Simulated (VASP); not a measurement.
# PH4Br (P4/nmm) in VASP: single point with HSE06

Aim: the single point of PH4Br with HSE06.

Everything below comes from runs of VASP 6.6.1. Logs are shortened: lines on timing, memory, paths and dates and some standing lists are left out, and cuts for length are marked.

## 1. Starting point

The structure is tetragonal, space group P4/nmm (No. 129). Conventional cell: a = 5.883 Å, b = 5.883 Å, c = 4.257 Å, α = 90.00°, β = 90.00°, γ = 90.00°. H (site symmetry m) is surrounded by 1 P at 1.43 Å. Around P (site symmetry -4m2) lie 4 H at 1.43 Å. Br (site symmetry 4mm) has 4 H at 2.48 Å as nearest neighbours.

The cell comes from a database or a generator and needn't be the stable form of this composition.

## 2. Single point, HSE06

The input, POSCAR:

```
PH4Br
1.0
    5.8828324921      0.0000000000      0.0000000000
    0.0000000000      5.8828324921      0.0000000000
    0.0000000000      0.0000000000      4.2572262617
H P Br
8 2 2
Direct
    0.1963296715      0.0000000000      0.8027562031
    0.5000000000      0.3036703285      0.8027562031
    0.6963296715      0.5000000000      0.1972437969
    0.0000000000      0.1963296715      0.1972437969
    0.0000000000      0.8036703285      0.1972437969
    0.3036703285      0.5000000000      0.1972437969
    0.8036703285      0.0000000000      0.8027562031
    0.5000000000      0.6963296715      0.8027562031
    0.5000000000      0.5000000000      0.0000000000
    0.0000000000      0.0000000000      0.0000000000
    0.5000000000      0.0000000000      0.3984450449
    0.0000000000      0.5000000000      0.6015549551
```

The input, INCAR.step1:

```
SYSTEM = PH4Br
ALGO = Normal ; EDIFF = 1E-5
ENCUT = 520 ; GGA = PE
ISIF = 2 ; ISMEAR = -1
LASPH = .TRUE. ; LCHARG = .FALSE.
LREAL = .FALSE. ; LUSENCCL = .FALSE.
LWAVE = .TRUE. ; NBANDS = 28
NELM = 80 ; PREC = Accurate
SIGMA = 0.01
```

The input, INCAR.step2:

```
SYSTEM = PH4Br
ALGO = Normal ; EDIFF = 1E-7
ENCUT = 520 ; GGA = PE
HFSCREEN = 0.2079 ; ISIF = 2
ISMEAR = -1 ; ISTART = 1
LASPH = .TRUE. ; LCHARG = .FALSE.
LHFCALC = .TRUE. ; LREAL = .FALSE.
LUSENCCL = .FALSE. ; LWAVE = .FALSE.
NBANDS = 28 ; NELM = 80
PREC = Accurate ; PRECFOCK = Fast
SIGMA = 0.01
```

The input, KPOINTS:

```
k-points
0
G
  3 3 5
  0 0 0
```

Potentials or basis: VASP PAW PBE potentials, release 64 (H, P, Br).

The run is started by

```bash
$ cat potpaw_PBE.64/H/POTCAR potpaw_PBE.64/P/POTCAR potpaw_PBE.64/Br/POTCAR > POTCAR
$ cp INCAR.step1 INCAR
$ mpirun -np 1 vasp_std > vasp.out
$ cp INCAR.step2 INCAR
$ mpirun -np 1 vasp_std > vasp.out
```

OUTCAR:

```text
SYSTEM = PH4Br
   EDIFF = 1E-7
   ENCUT = 520
   GGA = PE
   HFSCREEN = 0.2079
   ISIF = 2
   ISMEAR = -1
   ISTART = 1
   LASPH = .TRUE.
   LHFCALC = .TRUE.
   LREAL = .FALSE.
   NELM = 80
   PREC = Accurate
   PRECFOCK = Fast

 ion  position               nearest neighbor table
   1  0.196  0.000  0.803-  10 1.43
   2  0.500  0.304  0.803-   9 1.43
   3  0.696  0.500  0.197-   9 1.43
   4  0.000  0.196  0.197-  10 1.43
   5  0.000  0.804  0.197-  10 1.43
   6  0.304  0.500  0.197-   9 1.43
   7  0.804  0.000  0.803-  10 1.43
   8  0.500  0.696  0.803-   9 1.43
   9  0.500  0.500  0.000-   2 1.43   3 1.43   6 1.43   8 1.43
  10  0.000  0.000  0.000-   1 1.43   4 1.43   5 1.43   7 1.43
  11  0.500  0.000  0.398-
  12  0.000  0.500  0.602-

  LATTYP: Found a simple tetragonal cell.
 ALAT       =     5.8828324921
 C/A-ratio  =     0.7236694683

  Lattice vectors:

 A1 = (   5.8828324921,   0.0000000000,   0.0000000000)
 A2 = (   0.0000000000,   5.8828324921,   0.0000000000)
 A3 = (   0.0000000000,   0.0000000000,   4.2572262617)

Analysis of symmetry for initial positions (statically):
=====================================================================
 Subroutine PRICEL returns:
 Original cell was already a primitive cell.

 Routine SETGRP: Setting up the symmetry group for a
 simple tetragonal supercell.

 Subroutine GETGRP returns: Found 16 space group operations
 (whereof  8 operations were pure point group operations)
 out of a pool of 16 trial point group operations.

The static configuration has the point symmetry D_2d.
 The point group associated with its full space group is D_4h.

Analysis of symmetry for dynamics (positions and initial velocities):
=====================================================================
 Subroutine PRICEL returns:
 Original cell was already a primitive cell.

 Routine SETGRP: Setting up the symmetry group for a
 simple tetragonal supercell.

 Subroutine GETGRP returns: Found 16 space group operations
 (whereof  8 operations were pure point group operations)
 out of a pool of 16 trial point group operations.

The dynamic configuration has the point symmetry D_2d.
 The point group associated with its full space group is D_4h.

 Subroutine INISYM returns: Found 16 space group operations
 (whereof  8 operations are pure point group operations),
 and found     1 'primitive' translations

----------------------------------------------------------------------------------------

                                     Primitive cell

  volume of cell :     147.3329

  direct lattice vectors                    reciprocal lattice vectors
     5.882832492  0.000000000  0.000000000     0.169986142  0.000000000  0.000000000
     0.000000000  5.882832492  0.000000000     0.000000000  0.169986142  0.000000000
     0.000000000  0.000000000  4.257226262     0.000000000  0.000000000  0.234894727

  length of vectors
     5.882832492  5.882832492  4.257226262     0.169986142  0.169986142  0.234894727

  position of ions in fractional coordinates (direct lattice)
     0.196329672  0.000000000  0.802756203
     0.500000000  0.303670328  0.802756203
     0.696329672  0.500000000  0.197243797
     0.000000000  0.196329672  0.197243797
     0.000000000  0.803670328  0.197243797
     0.303670328  0.500000000  0.197243797
     0.803670328  0.000000000  0.802756203
     0.500000000  0.696329672  0.802756203
     0.500000000  0.500000000  0.000000000
     0.000000000  0.000000000  0.000000000
     0.500000000  0.000000000  0.398445045
     0.000000000  0.500000000  0.601554955

  ion indices of the primitive-cell ions
   primitive index   ion index
                 1           1
                 2           2
                 3           3
                 4           4
                 5           5
                 6           6
                 7           7
                 8           8
                 9           9
                10          10
                11          11
                12          12

----------------------------------------------------------------------------------------

 KPOINTS: k-points

Automatic generation of k-mesh.
 Grid dimensions read from file:
 generate k-points for:    3    3    5

 Generating k-lattice:

  Cartesian coordinates                     Fractional coordinates (reciprocal lattice)
     0.056662047  0.000000000  0.000000000     0.333333333  0.000000000  0.000000000
     0.000000000  0.056662047  0.000000000     0.000000000  0.333333333  0.000000000
     0.000000000  0.000000000  0.046978945     0.000000000  0.000000000  0.200000000

  Length of vectors
     0.056662047  0.056662047  0.046978945

  Shift w.r.t. Gamma in fractional coordinates (k-lattice)
     0.000000000  0.000000000  0.000000000

 Subroutine IBZKPT returns following result:
 ===========================================

 Found      9 irreducible k-points:

 Following reciprocal coordinates:
            Coordinates               Weight
  0.000000  0.000000  0.000000      1.000000
  0.333333  0.000000  0.000000      4.000000
  0.333333  0.333333  0.000000      4.000000
  0.000000  0.000000  0.200000      2.000000
  0.333333  0.000000  0.200000      8.000000
  0.333333  0.333333  0.200000      8.000000
  0.000000  0.000000  0.400000      2.000000
  0.333333  0.000000  0.400000      8.000000
  0.333333  0.333333  0.400000      8.000000
   k-points           NKPTS =      9   k-points in BZ     NKDIM =     45   number of bands    NBANDS=     28
   number of dos      NEDOS =    301   number of ions     NIONS =     12
   total plane-waves  NPLWV =  73728
   dimension x,y,z NGX =    48 NGY =   48 NGZ =   32
   dimension x,y,z NGXF=    96 NGYF=   96 NGZF=   64
   ions per type =               8   2   2
   NGX,Y,Z   is equivalent  to a cutoff of  13.56, 13.56, 12.50 a.u.
   NGXF,Y,Z  is equivalent  to a cutoff of  27.13, 27.13, 24.99 a.u.
 SYSTEM =  PH4Br
   PREC   = accura    normal or accurate (medium, high low for compatibility)
   ISTART =      1    job   : 0-new  1-cont  2-samecut
   ICHARG =      0    charge: 1-file 2-atom 10-const
   ISPIN  =      1    spin polarized calculation?
   LNONCOLLINEAR =      F non collinear calculations
   LSORBIT =      F    spin-orbit coupling
   LASPH  =      T    aspherical Exc in radial PAW
   ENCUT  =  520.0 eV  38.22 Ry    6.18 a.u.  10.94 10.94  7.92*2*pi/ulx,y,z
   NELM   =     80;   NELMIN=  2; NELMDL=  0     # of ELM steps
   EDIFF  = 0.1E-06   stopping-criterion for ELM
   LREAL  =      F    real-space projection
   EDIFFG = 0.1E-05   stopping-criterion for IOM
   NSW    =      0    number of steps for IOM
   IBRION =     -1    ionic relax: 0-MD 1-quasi-New 2-CG
   NFREE  =      0    steps in history (QN), initial steepest desc. (CG)
   ISIF   =      2    stress and relaxation
   ISYM   =      3    0-nonsym 1-usesym 2-fastsym
   POTIM  = 0.5000    time-step for ionic-motion
   TEBEG  =    0.0;   TEEND  =   0.0 temperature during run
   PSTRESS=    0.0 pullay stress
   NELECT =      32.0000    total number of electrons
   NUPDOWN=      -1.0000    fix difference up-down
   EMIN   =  10.00;   EMAX   =-10.00  energy-range for DOS
   EFERMI =   0.00;   METHOD = LEGACY
   ISMEAR =    -1;   SIGMA  =   0.01  broadening in eV -4-tet -1-fermi 0-gaus
   EFERMI_NEDOS =   21; number of points for ismear=-14 and -15
   IALGO  =     38    algorithm
   IMIX   =      1    mixing-type and parameters
     AMIX     =   0.40;   BMIX     =  1.00
     AMIX_MAG =   1.60;   BMIX_MAG =  1.00
  volume/ion in A,a.u.               =      12.28        82.85
  Fermi-wavevector in a.u.,A,eV,Ry     =   0.984068  1.859618 13.175732  0.968389
  Thomas-Fermi vector in A             =   2.115273
   LORBIT       =      0    0 simple, 1 ext, 2 COOP (PROOUT), +10 PAW based schemes
   GGA     = PE    functional components
   LHFCALC =     T    Hartree Fock is set to
   PRECFOCK=fast      Normal, Fast or Accurate (Low or Medium for compatibility)
   ENCUT4O =  -1.0   cutoff for four orbital integrals eV
   NKREDX  =     1    reduce k-point grid by
   NKREDY  =     1    reduce k-point grid by
   NKREDZ  =     1    reduce k-point grid by
   AEXX    =    0.2500 exact exchange contribution
   HFSCREEN=    0.2079 screening length (either q_TF or 0.3 A-1)
   HFSCREENC=   0.2079 screening length for correlation (either q_TF or 0.3 A-1)
   ENCUTFOCK=  -1.0 apply spherical cutoff to Coloumb kernel
   IVDW    =     0    specifies the selected vdW correction
   LEPSILON=     F    determine dielectric tensor
   LRPA    =     F    only Hartree local field effects (RPA)
 non-spin polarized calculation
  energy-cutoff  :      520.00
  volume of cell :      147.33
 maximum number of plane-waves:      3996
 NGX is ok and might be reduce to    48
  NGX = 24; NGY = 24; NGZ = 18

 number of electron      32.0000007 magnetization

 Free energy of the ion-electron system (eV)
  ---------------------------------------------------
  ext. energy  EPLUGINS =         0.00000000
  ---------------------------------------------------
  free energy    TOTEN  =       -51.17937587 eV

  energy without entropy =      -51.17937587  energy(sigma->0) =      -51.17937587

 E-fermi :  -0.0283     XC(G=0):  -7.0726

 val. band max:       -0.2852513297   @ k =   0.0000   0.0000   0.0000
 cond. band min:       5.2776133261   @ k =   0.0000   0.0000   0.0000
 fundamental gap:      5.5628646557
 Fermi energy:        -0.0282994750

 k-point     1 :       0.0000    0.0000    0.0000
  band No.  band energies     occupation
      1     -14.7219      2.00000
      2     -13.9244      2.00000
      3     -12.7097      2.00000
      4     -12.3640      2.00000
      5      -6.3668      2.00000
      6      -6.3668      2.00000
[... 20 lines left out ...]
     27      11.6681      0.00000
     28      13.0248      0.00000

 k-point     2 :       0.3333    0.0000    0.0000
  band No.  band energies     occupation
      1     -14.4949      2.00000
      2     -14.0611      2.00000
      3     -12.7799      2.00000
      4     -12.5618      2.00000
      5      -6.1522      2.00000
      6      -5.8495      2.00000
[... 20 lines left out ...]
     27       9.6346      0.00000
     28      10.2413      0.00000

 k-point     3 :       0.3333    0.3333    0.0000
  band No.  band energies     occupation
      1     -14.3031      2.00000
      2     -14.0467      2.00000
      3     -12.9398      2.00000
      4     -12.7862      2.00000
      5      -6.0104      2.00000
      6      -5.7897      2.00000
[... 20 lines left out ...]
     27       8.6210      0.00000
     28      10.0817      0.00000

 k-point     4 :       0.0000    0.0000    0.2000
  band No.  band energies     occupation
      1     -14.5581      2.00000
      2     -13.8894      2.00000
      3     -12.6464      2.00000
      4     -12.5343      2.00000
      5      -6.2022      2.00000
      6      -6.2022      2.00000
[... 113 lines left out ...]
     27       9.7734      0.00000
     28      11.1697      0.00000

 k-point     8 :       0.3333    0.0000    0.4000
  band No.  band energies     occupation
      1     -14.0695      2.00000
      2     -13.9068      2.00000
      3     -12.8468      2.00000
      4     -12.6635      2.00000
      5      -6.4120      2.00000
      6      -6.0787      2.00000
[... 20 lines left out ...]
     27      10.1538      0.00000
     28      10.7186      0.00000

 k-point     9 :       0.3333    0.3333    0.4000
  band No.  band energies     occupation
      1     -13.9986      2.00000
      2     -13.9150      2.00000
      3     -12.8218      2.00000
      4     -12.7305      2.00000
      5      -6.5974      2.00000
      6      -6.3060      2.00000
[... 20 lines left out ...]
     27      10.6034      0.00000
     28      11.6676      0.00000

------------------------ aborting loop because EDIFF is reached ----------------------------------------

  FORCE on cell =-STRESS in cart. coord.  units (eV):
  Direction    XX          YY          ZZ          XY          YZ          ZX
  --------------------------------------------------------------------------------------
  -------------------------------------------------------------------------------------
  Total       -0.2284312     -0.2284312     -0.2531122      0.0000000      0.0000000      0.0000000
  in kB       -2.4840837     -2.4840837     -2.7524782      0.0000000      0.0000000      0.0000000
  external PRESSURE =      -2.5735485 kB  Pullay stress =       0.0000000 kB

 VOLUME and BASIS-vectors are now :
 -----------------------------------------------------------------------------
  energy-cutoff  :      520.00
  volume of cell :      147.33
      direct lattice vectors                 reciprocal lattice vectors
     5.882832492  0.000000000  0.000000000     0.169986142  0.000000000  0.000000000
     0.000000000  5.882832492  0.000000000     0.000000000  0.169986142  0.000000000
     0.000000000  0.000000000  4.257226262     0.000000000  0.000000000  0.234894727

 POSITION                                       TOTAL-FORCE (eV/Angst)
 -----------------------------------------------------------------------------------
      1.15497      0.00000      3.41751        -0.422115     -0.000000      0.315191
      2.94142      1.78644      3.41751         0.000000      0.422115      0.315191
      4.09639      2.94142      0.83971        -0.422115     -0.000000     -0.315191
      0.00000      1.15497      0.83971         0.000000     -0.422115     -0.315191
      0.00000      4.72786      0.83971         0.000000      0.422115     -0.315191
      1.78644      2.94142      0.83971         0.422115     -0.000000     -0.315191
      4.72786      0.00000      3.41751         0.422115     -0.000000      0.315191
      2.94142      4.09639      3.41751         0.000000     -0.422115      0.315191
      2.94142      2.94142      0.00000        -0.000000     -0.000000     -0.000000
      0.00000      0.00000      0.00000         0.000000     -0.000000     -0.000000
      2.94142      0.00000      1.69627         0.000000     -0.000000     -0.084861
      0.00000      2.94142      2.56096         0.000000     -0.000000      0.084861
 -----------------------------------------------------------------------------------
    total drift:                                0.000000      0.000003      0.000000

  FREE ENERGIE OF THE ION-ELECTRON SYSTEM (eV)
  ---------------------------------------------------
  free  energy   TOTEN  =       -51.1793758684 eV

  energy  without entropy=      -51.1793758684  energy(sigma->0) =      -51.17937587
```

Run time: 6.6 min. Hardware: 1 × NVIDIA H100 80GB with 1 thread of AMD EPYC 7R13 (Zen 3), shared host; peak memory 1.3 GiB.

Results:

```yaml
Free_energy: -51.1794 eV
Pressure: -0.3 GPa
Largest_force: 0.527 eV/Å
Band_gap_on_the_k_mesh: 5.56 eV, direct
```

Forces in eV/Å, atoms in the order of the input:
```
H   -0.422  0.000  0.315
H    0.000  0.422  0.315
H   -0.422  0.000 -0.315
H    0.000 -0.422 -0.315
H    0.000  0.422 -0.315
H    0.422  0.000 -0.315
H    0.422  0.000  0.315
H    0.000 -0.422  0.315
P    0.000  0.000  0.000
P    0.000  0.000  0.000
Br   0.000  0.000 -0.085
Br   0.000  0.000  0.085
```

Levels at points of the mesh, in eV from the valence-band top:
```
           k point  band 12  band 13  band 14  band 15  band 16  band 17  band 18  band 19  band 20  band 21
(0.00, 0.00, 0.00)    -0.20    -0.20    -0.13     0.00     0.00     5.56     5.72     6.41     6.49     6.49
```

Caveat: the PAW data sets were made with another functional, which shifts forces and pressure a little; an odd mesh through Γ misses points on the zone boundary, where band edges often lie.
